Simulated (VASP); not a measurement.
# BiTeI: what moves the LDA gap besides the functional

How far does the LDA gap of BiTeI depend on cutoff, mesh and cell? The starting structure is a cell with measured lattice constants from the literature and the atomic positions of a computed structure of the Materials Project. Cell and atoms stay as given unless a step says otherwise.

Calculated with VASP 6.6.1; Kohn-Sham DFT with plane waves and PAW; LDA.

### Step 1. Starting point

It takes space group P3m1 (No. 156, trigonal). The conventional cell has a = 4.339 Å, b = 4.339 Å, c = 6.854 Å, α = 90.00°, β = 90.00°, γ = 120.00°. Bi has 3 Te at 2.98 Å and 3 I at 3.20 Å nearest. I has 3 Bi at 3.20 Å nearest. Nearest to Te lie 3 Bi at 2.98 Å. Farther neighbours and most contacts between anions are not listed.

### Step 2. Reference bands

INCAR

```
SYSTEM = BiTeI
PREC = Accurate
ENCUT = 350
EDIFF = 1E-06
NELM = 100
ISMEAR = 0
SIGMA = 0.03
LREAL = .FALSE.
ALGO = Normal
GGA = CA
NBANDS = 27
LORBIT = 11
LWAVE = .FALSE.
LCHARG = .FALSE.
KPAR = 4
```

POSCAR

```
BiTeI
1.0
    4.3391000738      0.0000000000      0.0000000000
   -2.1695500369      3.7577708935      0.0000000000
    0.0000000000      0.0000000000      6.8540000000
Bi I Te
1 1 1
Direct
    0.0000000000      0.0000000000      0.9213350900
    0.3333333333      0.6666666667      0.2110858600
    0.6666666667      0.3333333333      0.6868790400
```

KPOINTS

```
Automatic mesh
0
Gamma
6 6 4
0 0 0
```

KPOINTS_OPT

```
Line mode
10
Line-mode
Reciprocal
  0.00000000   0.00000000   0.00000000 GAMMA
  0.50000000   0.00000000   0.00000000 M

  0.50000000   0.00000000   0.00000000 M
  0.33333333   0.33333333   0.00000000 K

  0.33333333   0.33333333   0.00000000 K
  0.00000000   0.00000000   0.00000000 GAMMA

  0.00000000   0.00000000   0.00000000 GAMMA
  0.00000000   0.00000000   0.50000000 A

  0.00000000   0.00000000   0.50000000 A
  0.50000000   0.00000000   0.50000000 L

  0.50000000   0.00000000   0.50000000 L
  0.33333333   0.33333333   0.50000000 H

  0.33333333   0.33333333   0.50000000 H
  0.00000000   0.00000000   0.50000000 A

  0.50000000   0.00000000   0.50000000 L
  0.50000000   0.00000000   0.00000000 M

  0.33333333   0.33333333   0.00000000 K
  0.33333333   0.33333333   0.50000000 H
```

The projector-augmented-wave data sets are Bi_d, I and Te (LDA family, release 64).

Started as:

```
> mpirun -np 4 vasp_std
```

The log of the run:

```text
[banner, memory and clock lines left out]
running    4 mpi-ranks, on    1 nodes
 distrk:  each k-point on    1 cores,    4 groups
 distr:  one band on    1 cores,    1 groups

 POSCAR found type information on POSCAR BiI Te
 POSCAR found :  3 types and       3 ions
 LDA part: xc-table for (Slater(with rela. corr.)+CA(PZ))
 , standard interpolation
 POSCAR, INCAR and KPOINTS ok, starting setup
 FFT: planning ... GRIDC
 FFT: planning ... GRID_SOFT
 FFT: planning ... GRID
 WAVECAR not read
 entering main loop
       N       E                     dE             d eps       ncg     rms          rms(c)
DAV:   1     0.189433436289E+03    0.18943E+03   -0.92529E+03  1304   0.749E+02
DAV:   2     0.605463193372E+01   -0.18338E+03   -0.17328E+03  1441   0.213E+02
DAV:   3    -0.109831998095E+02   -0.17038E+02   -0.16887E+02  1594   0.755E+01
DAV:   4    -0.114993603310E+02   -0.51616E+00   -0.51585E+00  1664   0.149E+01
DAV:   5    -0.115149412868E+02   -0.15581E-01   -0.15580E-01  1812   0.226E+00    0.536E+00
DAV:   6    -0.113306311613E+02    0.18431E+00   -0.46482E-01  1802   0.322E+00    0.373E+00
DAV:   7    -0.113206486383E+02    0.99825E-02   -0.10776E-01  1561   0.118E+00    0.132E+00
DAV:   8    -0.113194584045E+02    0.11902E-02   -0.10729E-02  1573   0.570E-01    0.298E-01
DAV:   9    -0.113193772031E+02    0.81201E-04   -0.10506E-03  1467   0.144E-01    0.127E-01
DAV:  10    -0.113193759026E+02    0.13005E-05   -0.13771E-04  1592   0.479E-02    0.261E-02
DAV:  11    -0.113193775465E+02   -0.16439E-05   -0.10888E-05  1955   0.148E-02    0.121E-02
DAV:  12    -0.113193779630E+02   -0.41655E-06   -0.48747E-07   858   0.333E-03
   1 F= -.11319378E+02 E0= -.11319378E+02  d E =-.975459E-17
 Start KPOINTS_OPT (optional k-point list driver)
k-point batch [1-24\90]
       N       E                     dE             ncg
DAV:   1     0.284686768246E+02   -0.12268E+05     1304
DAV:   2    -0.433409462811E+04   -0.43626E+04     1440
DAV:   3    -0.474583431729E+04   -0.41174E+03     1641
DAV:   4    -0.475854880679E+04   -0.12714E+02     1672
DAV:   5    -0.475892922762E+04   -0.38042E+00     1778
DAV:   6    -0.475894011742E+04   -0.10890E-01     1754
DAV:   7    -0.475894040510E+04   -0.28767E-03     1798
DAV:   8    -0.475894040701E+04   -0.19192E-05     1364
DAV:   9    -0.475894040719E+04   -0.17734E-06     1054
[...]
k-point batch [73-90\90]
       N       E                     dE             ncg
DAV:   1     0.215880209748E+04   -0.12435E+05      972
DAV:   2    -0.111220788734E+04   -0.32710E+04     1099
DAV:   3    -0.141756425985E+04   -0.30536E+03     1252
DAV:   4    -0.142671329992E+04   -0.91490E+01     1229
DAV:   5    -0.142702882107E+04   -0.31552E+00     1436
DAV:   6    -0.142703536454E+04   -0.65435E-02     1287
DAV:   7    -0.142703550698E+04   -0.14244E-03     1475
DAV:   8    -0.142703550806E+04   -0.10739E-05      954
DAV:   9    -0.142703550818E+04   -0.12224E-06      908
```

It took 17 s on 4 MPI ranks of AMD EPYC 9R45, shared host; peak memory 0.72 GiB.

Lines that name or quote the potential files are left out of all logs, and their timing lines are given in words.

From OUTCAR (step 2):

```text
ion  position               nearest neighbor table
   1  0.000  0.000  0.921-   3 2.98   3 2.98   3 2.98   2 3.20   2 3.20   2 3.20
   2  0.333  0.667  0.211-   1 3.20   1 3.20   1 3.20
   3  0.667  0.333  0.687-   1 2.98   1 2.98   1 2.98

  LATTYP: Found a hexagonal cell.
 ALAT       =     4.3391000738
 C/A-ratio  =     1.5795902107

 Subroutine GETGRP returns: Found  6 space group operations
 (whereof  6 operations were pure point group operations)

The static configuration has the point symmetry C_3v.

 Found     24 irreducible k-points:

   k-points           NKPTS =     24   k-points in BZ     NKDIM =     24   number of bands    NBANDS=     27

   dimension x,y,z NGX =    28 NGY =   28 NGZ =   42
   dimension x,y,z NGXF=    56 NGYF=   56 NGZF=   84

   ENCUT  =  350.0 eV  25.72 Ry    5.07 a.u.   6.62  6.62 10.46*2*pi/ulx,y,z

   NELECT =      28.0000    total number of electrons

 k-points in reciprocal lattice and weights: Automatic mesh
   0.00000000  0.00000000  0.00000000       0.007
   0.16666667 -0.00000000  0.00000000       0.042
   0.33333333  0.00000000  0.00000000       0.042
   0.50000000 -0.00000000  0.00000000       0.021
   0.16666667  0.16666667  0.00000000       0.042
   0.33333333  0.16666667  0.00000000       0.083
   0.33333333  0.33333333  0.00000000       0.014
   0.00000000  0.00000000  0.25000000       0.014
   0.16666667 -0.00000000  0.25000000       0.042
[...]
0.33333333  0.16666667  0.50000000       0.083
   0.33333333  0.33333333  0.50000000       0.014

 average (electrostatic) potential at core
       1-106.5056       2 -91.6763       3 -90.1822

 E-fermi :   4.4027

 k-point     1 :       0.0000    0.0000    0.0000
  band No.  band energies     occupation
    ...
     10       2.7893      2.00000
     11       2.7893      2.00000
     12       3.3794      2.00000
     13       3.3794      2.00000
     14       3.6691      2.00000
     15       5.6334      0.00000
     16       6.4208      0.00000
     17       6.4208      0.00000
     18      10.1777      0.00000
     19      10.6427      0.00000
    ...

 k-point     2 :       0.1667   -0.0000    0.0000
  band No.  band energies     occupation
    ...
     10       2.1271      2.00000
     11       2.2395      2.00000
     12       3.5246      2.00000
     13       3.5294      2.00000
     14       4.1159      2.00000
     15       5.9023      0.00000
     16       6.6762      0.00000
     17       6.7218      0.00000
     18       9.7402      0.00000
     19      10.6647      0.00000
    ...

 k-point     3 :       0.3333    0.0000    0.0000
  band No.  band energies     occupation
    ...
     10       1.2043      2.00000
     11       1.6038      2.00000
     12       2.8565      2.00000
     13       3.4591      2.00000
     14       3.8221      2.00000
     15       6.0435      0.00000
     16       7.0746      0.00000
     17       7.9289      0.00000
     18       8.8738      0.00000
     19      11.2367      0.00000
    ...

  Total        0.3235551      0.3235551      0.7822978      0.0000000      0.0000000      0.0000000
  in kB        4.6385772      4.6385772     11.2152415      0.0000000      0.0000000      0.0000000
  external PRESSURE =       6.8307986 kB  Pullay stress =       0.0000000 kB

  energy-cutoff  :      350.00
  volume of cell :      111.76
      direct lattice vectors                 reciprocal lattice vectors
     4.339100074  0.000000000  0.000000000     0.230462534  0.133057606  0.000000000
    -2.169550037  3.757770894  0.000000000     0.000000000  0.266115213  0.000000000
     0.000000000  0.000000000  6.854000000     0.000000000  0.000000000  0.145900204

 POSITION                                       TOTAL-FORCE (eV/Angst)
 -----------------------------------------------------------------------------------
      0.00000      0.00000      6.31483        -0.000000      0.000000      0.245338
     -0.00000      2.50518      1.44678        -0.000000      0.000000      0.343993
      2.16955      1.25259      4.70787         0.000000     -0.000000     -0.589331
 -----------------------------------------------------------------------------------
    total drift:                               -0.000000      0.000000     -0.000392

  FREE ENERGIE OF THE ION-ELECTRON SYSTEM (eV)
  ---------------------------------------------------
  free  energy   TOTEN  =       -11.3193779630 eV

  energy  without entropy=      -11.3193779630  energy(sigma->0) =      -11.31937796

 total charge
# of ion       s       p       d       tot
------------------------------------------
    1        1.620   1.137   9.956  12.713
    2        1.525   2.748   0.017   4.289
    3        1.402   1.962   0.025   3.389
--------------------------------------------------
tot          4.547   5.847   9.997  20.391

[... 3 further parts left out ...]
```

Spin-orbit coupling is off here; with elements this heavy it can split and shift levels by tenths of an eV, and by up to about 1 eV where a band edge is a 6p state.

The reference gap is 1.098 eV.

### Step 3. Bands with cell and atoms relaxed by LDA

Against step 2 the input has another starting structure. The cell comes from a relaxation at this level, not shown (106.97 Å³).

INCAR is that of step 2.

POSCAR

```
BiTeI
1.0
    4.3061307351      0.0000000000      0.0000000000
   -2.1530653676      3.7292186087      0.0000000000
    0.0000000000      0.0000000000      6.6611087432
Bi I Te
1 1 1
Direct
    0.0000000000      0.0000000000      0.9206779735
    0.3333333333      0.6666666667      0.2330596554
    0.6666666667      0.3333333333      0.6655623610
```

KPOINTS is that of step 2.

KPOINTS_OPT is that of step 2.

Started as:

```
> mpirun -np 4 vasp_std
```

The log of the run:

```text
[... set-up lines as in an earlier step ...]
 entering main loop
       N       E                     dE             d eps       ncg     rms          rms(c)
DAV:   1     0.190189184687E+03    0.19019E+03   -0.91571E+03  1304   0.761E+02
DAV:   2     0.645714060755E+01   -0.18373E+03   -0.17381E+03  1467   0.217E+02
DAV:   3    -0.110102733336E+02   -0.17467E+02   -0.17320E+02  1577   0.765E+01
DAV:   4    -0.115398731272E+02   -0.52960E+00   -0.52928E+00  1645   0.151E+01
[...]
DAV:  10    -0.113728981833E+02   -0.15835E-05   -0.14296E-04  1565   0.495E-02    0.256E-02
DAV:  11    -0.113728992058E+02   -0.10224E-05   -0.10207E-05  1952   0.153E-02    0.135E-02
DAV:  12    -0.113728996222E+02   -0.41637E-06   -0.80109E-07   973   0.428E-03
   1 F= -.11372900E+02 E0= -.11372900E+02  d E =-.540562E-13
 Start KPOINTS_OPT (optional k-point list driver)
k-point batch [1-24\90]
       N       E                     dE             ncg
DAV:   1     0.299781296108E+03   -0.12624E+05     1304
DAV:   2    -0.401321853798E+04   -0.43130E+04     1450
DAV:   3    -0.442728579314E+04   -0.41407E+03     1601
DAV:   4    -0.443986126903E+04   -0.12575E+02     1642
DAV:   5    -0.444037684418E+04   -0.51558E+00     1832
DAV:   6    -0.444039039342E+04   -0.13549E-01     1693
DAV:   7    -0.444039074119E+04   -0.34777E-03     1911
DAV:   8    -0.444039074329E+04   -0.20976E-05     1295
DAV:   9    -0.444039074344E+04   -0.14582E-06     1095
[...]
k-point batch [73-90\90]
       N       E                     dE             ncg
DAV:   1     0.239020128382E+04   -0.12487E+05      972
DAV:   2    -0.865337003229E+03   -0.32555E+04     1096
DAV:   3    -0.115829407166E+04   -0.29296E+03     1237
DAV:   4    -0.116684134493E+04   -0.85473E+01     1247
DAV:   5    -0.116710558001E+04   -0.26424E+00     1394
DAV:   6    -0.116711089407E+04   -0.53141E-02     1303
DAV:   7    -0.116711106750E+04   -0.17344E-03     1444
DAV:   8    -0.116711106850E+04   -0.99715E-06      983
```

Run time: 16 s. Hardware: 4 MPI ranks; peak memory 0.7 GiB; 61 s of CPU time.

OUTCAR, selected parts (step 3):

```text
  Total       -0.1353257     -0.1353257     -0.1232751      0.0000000     -0.0000000     -0.0000000
  in kB       -2.0269322     -2.0269322     -1.8464358      0.0000000     -0.0000000     -0.0000000
  external PRESSURE =      -1.9667667 kB  Pullay stress =       0.0000000 kB

 POSITION                                       TOTAL-FORCE (eV/Angst)
 -----------------------------------------------------------------------------------
      0.00000      0.00000      6.13274        -0.000000      0.000000     -0.000439
     -0.00000      2.48615      1.55244        -0.000000      0.000000     -0.002475
      2.15307      1.24307      4.43338         0.000000     -0.000000      0.002915
 -----------------------------------------------------------------------------------
    total drift:                               -0.000000      0.000000     -0.000030

  FREE ENERGIE OF THE ION-ELECTRON SYSTEM (eV)
  ---------------------------------------------------
  free  energy   TOTEN  =       -11.3728996222 eV

  energy  without entropy=      -11.3728996222  energy(sigma->0) =      -11.37289962

[... 1 part as in an earlier step ...]

[... 2 further parts left out ...]
[key lines of the parts left out:]
E-fermi :   5.0986
```

With cell and atoms relaxed by LDA the gap is 1.008 eV, -0.090 eV from the reference.

### Step 4. Bands with no band path

Against step 2 the input has no band path (also changed: NBANDS).

Edit INCAR of step 3 so:

```diff
@@ -10,3 +10,3 @@
 GGA = CA
-NBANDS = 27
+NBANDS = 20
 LORBIT = 11
```

POSCAR

```
BiTeI
1.0
    4.3391000738      0.0000000000      0.0000000000
   -2.1695500369      3.7577708935      0.0000000000
    0.0000000000      0.0000000000      6.8540000000
Bi I Te
1 1 1
Direct
    0.0000000000      0.0000000000      0.9213350900
    0.3333333333      0.6666666667      0.2110858600
    0.6666666667      0.3333333333      0.6868790400
```

KPOINTS is that of step 3.

Started as:

```
> mpirun -np 4 vasp_std
```

The log of the run:

```text
[... set-up lines as in an earlier step ...]
 entering main loop
       N       E                     dE             d eps       ncg     rms          rms(c)
DAV:   1     0.189243497371E+03    0.18924E+03   -0.95206E+03   960   0.101E+03
DAV:   2     0.424100151310E+01   -0.18500E+03   -0.17966E+03  1144   0.272E+02
DAV:   3    -0.110714802689E+02   -0.15312E+02   -0.15182E+02  1168   0.890E+01
DAV:   4    -0.115053647617E+02   -0.43388E+00   -0.43362E+00  1264   0.177E+01
[...]
DAV:  10    -0.113193754756E+02   -0.45113E-06   -0.13584E-04  1140   0.619E-02    0.321E-02
DAV:  11    -0.113193777279E+02   -0.22523E-05   -0.15015E-05  1464   0.226E-02    0.152E-02
DAV:  12    -0.113193779473E+02   -0.21942E-06   -0.65682E-07   672   0.513E-03
   1 F= -.11319378E+02 E0= -.11319378E+02  d E =-.164264E-26
```

Elapsed: 4.2 s, on 4 MPI ranks; peak memory 0.59 GiB.

OUTCAR, selected parts (step 4):

```text
  Total        0.3250391      0.3250391      0.7837212     -0.0000000     -0.0000000      0.0000000
  in kB        4.6598514      4.6598514     11.2356474     -0.0000000     -0.0000000      0.0000000
  external PRESSURE =       6.8517834 kB  Pullay stress =       0.0000000 kB

 POSITION                                       TOTAL-FORCE (eV/Angst)
 -----------------------------------------------------------------------------------
      0.00000      0.00000      6.31483        -0.000000      0.000000      0.245382
     -0.00000      2.50518      1.44678        -0.000000     -0.000000      0.343983
      2.16955      1.25259      4.70787         0.000000     -0.000000     -0.589366
 -----------------------------------------------------------------------------------
    total drift:                               -0.000000      0.000000     -0.000302

  FREE ENERGIE OF THE ION-ELECTRON SYSTEM (eV)
  ---------------------------------------------------
  free  energy   TOTEN  =       -11.3193779473 eV

  energy  without entropy=      -11.3193779473  energy(sigma->0) =      -11.31937795

[... 1 part as in an earlier step ...]

[... 2 further parts left out ...]
[key lines of the parts left out:]
E-fermi :   4.4545
```

With no band path the gap is 1.121 eV, +0.024 eV from the reference, read on the mesh alone.

### Step 5. Bands with a cutoff of 500 eV

Against step 2 the input has ENCUT = 500.

Edit INCAR of step 4 so:

```diff
@@ -2,3 +2,3 @@
 PREC = Accurate
-ENCUT = 350
+ENCUT = 500
 EDIFF = 1E-06
@@ -10,3 +10,3 @@
 GGA = CA
-NBANDS = 20
+NBANDS = 27
 LORBIT = 11
```

POSCAR is that of step 4.

KPOINTS is that of step 4.

KPOINTS_OPT is that of step 3.

Started as:

```
> mpirun -np 4 vasp_std
```

The log of the run:

```text
[... set-up lines as in an earlier step ...]
 entering main loop
       N       E                     dE             d eps       ncg     rms          rms(c)
DAV:   1     0.215146063475E+03    0.21515E+03   -0.11035E+04  1296   0.957E+02
DAV:   2     0.100562385875E+02   -0.20509E+03   -0.19292E+03  1442   0.245E+02
DAV:   3    -0.107718440292E+02   -0.20828E+02   -0.20578E+02  1611   0.865E+01
DAV:   4    -0.114859360281E+02   -0.71409E+00   -0.71329E+00  1634   0.175E+01
[...]
DAV:  10    -0.113220938007E+02    0.56519E-06   -0.13688E-04  1554   0.495E-02    0.265E-02
DAV:  11    -0.113220954126E+02   -0.16119E-05   -0.11112E-05  1984   0.152E-02    0.122E-02
DAV:  12    -0.113220958462E+02   -0.43358E-06   -0.51258E-07   873   0.361E-03
   1 F= -.11322096E+02 E0= -.11322096E+02  d E =-.163055E-14
 Start KPOINTS_OPT (optional k-point list driver)
k-point batch [1-24\90]
       N       E                     dE             ncg
DAV:   1     0.664859791709E+03   -0.14239E+05     1296
DAV:   2    -0.424059343452E+04   -0.49055E+04     1372
DAV:   3    -0.474289392530E+04   -0.50230E+03     1595
DAV:   4    -0.476006707528E+04   -0.17173E+02     1583
DAV:   5    -0.476085246042E+04   -0.78539E+00     1929
DAV:   6    -0.476086071968E+04   -0.82593E-02     1615
DAV:   7    -0.476086121300E+04   -0.49332E-03     1976
DAV:   8    -0.476086121533E+04   -0.23273E-05     1319
DAV:   9    -0.476086121549E+04   -0.15742E-06     1096
[...]
k-point batch [73-90\90]
       N       E                     dE             ncg
DAV:   1     0.344387559961E+04   -0.14704E+05      972
DAV:   2    -0.229057930804E+03   -0.36729E+04     1055
DAV:   3    -0.594881815835E+03   -0.36582E+03     1240
DAV:   4    -0.606946804747E+03   -0.12065E+02     1165
DAV:   5    -0.607510055306E+03   -0.56325E+00     1476
DAV:   6    -0.607515682541E+03   -0.56272E-02     1245
DAV:   7    -0.607515958021E+03   -0.27548E-03     1527
DAV:   8    -0.607515959430E+03   -0.14089E-05      975
DAV:   9    -0.607515959549E+03   -0.11851E-06      903
```

It took 26 s on 4 MPI ranks; peak memory 0.94 GiB.

(Part 1 of 2 ends here.)

[Lines on the potential files, build, host, timing and source positions are cut from VASP's logs without a mark.]

[Logs are printed without paths, hosts, clocks, repeated set-up lines and the standing remarks that a program may print on its own settings, such as how far it seeks lower states.]

[Hosts, paths, dates, database ids (printed as entryN), source tags and the programs' standing remarks are cut or masked in the printed files.]
